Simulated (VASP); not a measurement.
# BaAu2 (P6/mmm) in VASP: single point with r2SCAN

Aim: the single point of BaAu2 with r2SCAN.

All numbers are computed with VASP 6.6.1; they aren't measurements. Logs are shortened: lines on timing, memory, paths and dates and some standing lists are left out, and cuts for length are marked.

### 1 The cell of the first run

It takes space group P6/mmm (No. 191, hexagonal). Conventional cell: a = 4.842 Å, b = 4.842 Å, c = 4.185 Å, α = 90.00°, β = 90.00°, γ = 120.00°. Ba (site symmetry 6/mmm) has 12 Au at 3.49 Å and 2 Ba at 4.19 Å within 4.6 Å. Au (site symmetry -6m2) has 3 Au at 2.80 Å and 6 Ba at 3.49 Å within 3.7 Å.

### 2 Single point, r2SCAN

The input, POSCAR:

```
BaAu2
1.0
    4.8421551200      0.0000000000      0.0000000000
   -2.4210775600      4.1934293400      0.0000000000
    0.0000000000      0.0000000000      4.1851718200
Ba Au
1 2
Direct
    0.0000000000      0.0000000000      0.0000000000
    0.3333333300      0.6666666700      0.5000000000
    0.6666666700      0.3333333300      0.5000000000
```

The input, INCAR.step1:

```
SYSTEM = BaAu2
ALGO = Normal
EDIFF = 1E-5
ENCUT = 550
GGA = PE
GGA_COMPAT = .FALSE.
ISMEAR = -1
LASPH = .TRUE.
LCHARG = .FALSE.
LREAL = .FALSE.
LWAVE = .TRUE.
NBANDS = 23
NELM = 120
PREC = Accurate
SIGMA = 0.1
```

The input, INCAR.step2:

```
SYSTEM = BaAu2
ALGO = Normal
EDIFF = 1E-6
ENCUT = 550
GGA_COMPAT = .FALSE.
ISIF = 2
ISMEAR = -1
ISTART = 1
LASPH = .TRUE.
LCHARG = .FALSE.
LMIXTAU = .TRUE.
LREAL = .FALSE.
LWAVE = .FALSE.
METAGGA = R2SCAN
NBANDS = 23
NELM = 120
PREC = Accurate
SIGMA = 0.1
```

The input, KPOINTS:

```
k-points
0
G
  8 8 8
  0 0 0
```

Potentials or basis: VASP PAW PBE potentials, release 64 (Ba_sv, Au).

Command:

```bash
$ cat potpaw_PBE.64/Ba_sv/POTCAR potpaw_PBE.64/Au/POTCAR > POTCAR
$ cp INCAR.step1 INCAR
$ mpirun -np 1 vasp_std > vasp.out
$ cp INCAR.step2 INCAR
$ mpirun -np 1 vasp_std > vasp.out
```

OUTCAR:

```text
SYSTEM = BaAu2
   EDIFF = 1E-6
   ENCUT = 550
   ISIF = 2
   ISMEAR = -1
   ISTART = 1
   LASPH = .TRUE.
   LREAL = .FALSE.
   METAGGA = R2SCAN
   NELM = 120
   PREC = Accurate

 ion  position               nearest neighbor table
   1  0.000  0.000  0.000-   2 3.49   3 3.49   2 3.49   3 3.49   2 3.49   2 3.49   3 3.49   3 3.49
                             3 3.49   3 3.49   2 3.49   2 3.49
   2  0.333  0.667  0.500-   3 2.80   3 2.80   3 2.80   1 3.49   1 3.49   1 3.49   1 3.49   1 3.49
                             1 3.49
   3  0.667  0.333  0.500-   2 2.80   2 2.80   2 2.80   1 3.49   1 3.49   1 3.49   1 3.49   1 3.49
                             1 3.49

  LATTYP: Found a hexagonal cell.
 ALAT       =     4.8421551200
 C/A-ratio  =     0.8643200633

  Lattice vectors:

 A1 = (   4.8421551200,   0.0000000000,   0.0000000000)
 A2 = (  -2.4210775600,   4.1934293400,   0.0000000000)
 A3 = (   0.0000000000,   0.0000000000,   4.1851718200)

Analysis of symmetry for initial positions (statically):
=====================================================================
 Subroutine PRICEL returns:
 Original cell was already a primitive cell.

 Routine SETGRP: Setting up the symmetry group for a
 hexagonal supercell.

 Subroutine GETGRP returns: Found 24 space group operations
 (whereof 24 operations were pure point group operations)
 out of a pool of 24 trial point group operations.

The static configuration has the point symmetry D_6h.

Analysis of symmetry for dynamics (positions and initial velocities):
=====================================================================
 Subroutine PRICEL returns:
 Original cell was already a primitive cell.

 Routine SETGRP: Setting up the symmetry group for a
 hexagonal supercell.

 Subroutine GETGRP returns: Found 24 space group operations
 (whereof 24 operations were pure point group operations)
 out of a pool of 24 trial point group operations.

The dynamic configuration has the point symmetry D_6h.

 Subroutine INISYM returns: Found 24 space group operations
 (whereof 24 operations are pure point group operations),
 and found     1 'primitive' translations

----------------------------------------------------------------------------------------

[... 88 lines left out ...]
   ISPIN  =      1    spin polarized calculation?
   LNONCOLLINEAR =      F non collinear calculations
   LSORBIT =      F    spin-orbit coupling
   LASPH  =      T    aspherical Exc in radial PAW
   ENCUT  =  550.0 eV  40.42 Ry    6.36 a.u.   9.26  9.26  8.00*2*pi/ulx,y,z
   NELM   =    120;   NELMIN=  2; NELMDL=  0     # of ELM steps
   EDIFF  = 0.1E-05   stopping-criterion for ELM
   LREAL  =      F    real-space projection
   EDIFFG = 0.1E-04   stopping-criterion for IOM
   NSW    =      0    number of steps for IOM
   IBRION =     -1    ionic relax: 0-MD 1-quasi-New 2-CG
   NFREE  =      0    steps in history (QN), initial steepest desc. (CG)
   ISIF   =      2    stress and relaxation
   ISYM   =      2    0-nonsym 1-usesym 2-fastsym
   POTIM  = 0.5000    time-step for ionic-motion
   TEBEG  =    0.0;   TEEND  =   0.0 temperature during run
   PSTRESS=    0.0 pullay stress
   NELECT =      32.0000    total number of electrons
   NUPDOWN=      -1.0000    fix difference up-down
   EMIN   =  10.00;   EMAX   =-10.00  energy-range for DOS
   EFERMI =   0.00;   METHOD = LEGACY
   ISMEAR =    -1;   SIGMA  =   0.10  broadening in eV -4-tet -1-fermi 0-gaus
   EFERMI_NEDOS =   21; number of points for ismear=-14 and -15
   IALGO  =     38    algorithm
   IMIX   =      4    mixing-type and parameters
     AMIX     =   0.40;   BMIX     =  1.00
     AMIX_MAG =   1.60;   BMIX_MAG =  1.00
  volume/ion in A,a.u.               =      28.33       191.16
  Fermi-wavevector in a.u.,A,eV,Ry     =   1.182182  2.234000 19.014884  1.397555
  Thomas-Fermi vector in A             =   2.318441
   LORBIT       =      0    0 simple, 1 ext, 2 COOP (PROOUT), +10 PAW based schemes
   METAGGA = R2SCAN    functional components
   LHFCALC =     F    Hartree Fock is set to
   AEXX    =    0.0000 exact exchange contribution
   IVDW    =     0    specifies the selected vdW correction
   LEPSILON=     F    determine dielectric tensor
   LRPA    =     F    only Hartree local field effects (RPA)
 non-spin polarized calculation
  energy-cutoff  :      550.00
  volume of cell :       84.98
 maximum number of plane-waves:      2548
 NGX is ok and might be reduce to    40
   NGX = 19   NGY = 19   NGZ = 17

 number of electron      32.0000000 magnetization

 Free energy of the ion-electron system (eV)
  ---------------------------------------------------
  ext. energy  EPLUGINS =         0.00000000
  ---------------------------------------------------
  free energy    TOTEN  =      -130.04693094 eV

  energy without entropy =     -130.01842866  energy(sigma->0) =     -130.03267980

 E-fermi :   5.0549     XC(G=0): -10.5529

 val. band max:        5.0489743599   @ k =   0.2500   0.1250   0.5000
 cond. band min:       5.1139487282   @ k =   0.2500   0.2500   0.1250
 fundamental gap:      0.0649743683
 Fermi energy:         5.0549442810

 k-point     1 :       0.0000    0.0000    0.0000
  band No.  band energies     occupation
      1     -24.1490      2.00000
      2      -8.9255      2.00000
      3      -8.9255      2.00000
      4      -8.7837      2.00000
      5      -2.0709      2.00000
      6      -0.2042      2.00000
[... 613 lines left out ...]
     22      10.9919      0.00000
     23      12.0383      0.00000

 [... further k-points ...]

------------------------ aborting loop because EDIFF is reached ----------------------------------------

  FORCE on cell =-STRESS in cart. coord.  units (eV):
  Direction    XX          YY          ZZ          XY          YZ          ZX
  --------------------------------------------------------------------------------------
  -------------------------------------------------------------------------------------
  Total        0.2292887      0.2292887      0.3013701      0.0000000     -0.0000000      0.0000000
  in kB        4.3228669      4.3228669      5.6818451      0.0000000     -0.0000000      0.0000000
  external PRESSURE =       4.7758596 kB  Pullay stress =       0.0000000 kB

 VOLUME and BASIS-vectors are now :
 -----------------------------------------------------------------------------
  energy-cutoff  :      550.00
  volume of cell :       84.98
      direct lattice vectors                 reciprocal lattice vectors
     4.842155120  0.000000000  0.000000000     0.206519613  0.119234154  0.000000000
    -2.421077560  4.193429340  0.000000000     0.000000000  0.238468308  0.000000000
     0.000000000  0.000000000  4.185171820     0.000000000  0.000000000  0.238938816

 POSITION                                       TOTAL-FORCE (eV/Angst)
 -----------------------------------------------------------------------------------
      0.00000      0.00000      0.00000         0.000000      0.000000      0.000000
     -0.00000      2.79562      2.09259        -0.000000     -0.000000      0.000000
      2.42108      1.39781      2.09259         0.000000      0.000000      0.000000
 -----------------------------------------------------------------------------------
    total drift:                                0.000000     -0.000000      0.000000

  FREE ENERGIE OF THE ION-ELECTRON SYSTEM (eV)
  ---------------------------------------------------
  free  energy   TOTEN  =      -130.0469309421 eV

  energy  without entropy=     -130.0184286589  energy(sigma->0) =     -130.03267980
```

OSZICAR.step1:

```text
N       E                     dE             d eps       ncg     rms          rms(c)
DAV:   1     0.195281326009E+03    0.19528E+03   -0.15753E+04  2300   0.134E+03
DAV:   2    -0.302050089929E+01   -0.19830E+03   -0.18268E+03  2714   0.263E+02
DAV:   3    -0.112402945090E+02   -0.82198E+01   -0.81108E+01  3005   0.496E+01
DAV:   4    -0.114124655771E+02   -0.17217E+00   -0.17210E+00  2825   0.673E+00
DAV:   5    -0.114160735410E+02   -0.36080E-02   -0.36075E-02  3016   0.765E-01    0.787E+00
DAV:   6    -0.106063676815E+02    0.80971E+00   -0.33973E+00  2671   0.126E+01    0.470E+00
DAV:   7    -0.105884679101E+02    0.17900E-01   -0.13056E-01  2513   0.225E+00    0.272E+00
DAV:   8    -0.105790642378E+02    0.94037E-02   -0.21240E-02  2657   0.103E+00    0.187E-01
DAV:   9    -0.105791140988E+02   -0.49861E-04   -0.22902E-03  2653   0.343E-01    0.940E-02
DAV:  10    -0.105793237071E+02   -0.20961E-03   -0.30415E-04  2714   0.120E-01    0.167E-02
DAV:  11    -0.105793259639E+02   -0.22569E-05   -0.12633E-05  2510   0.142E-02
   1 F= -.10579326E+02 E0= -.10564028E+02  d E =-.305957E-01
```

It took 6.1 min on 1 thread of Intel Xeon 8481C, shared host; peak memory 0.3 GiB.

Results:

```yaml
Free_energy: -130.0469 eV
Pressure: 0.5 GPa
Band_gap_on_the_k_mesh: zero (bands 16 and 17 overlap by 1.85 eV)
```

Caveat: the PAW data sets were made with another functional, which shifts forces and pressure a little; spin-orbit coupling is left out, which moves the levels of the heavy elements.

The gap in the log of VASP goes by the Fermi energy; the results here count the filled bands.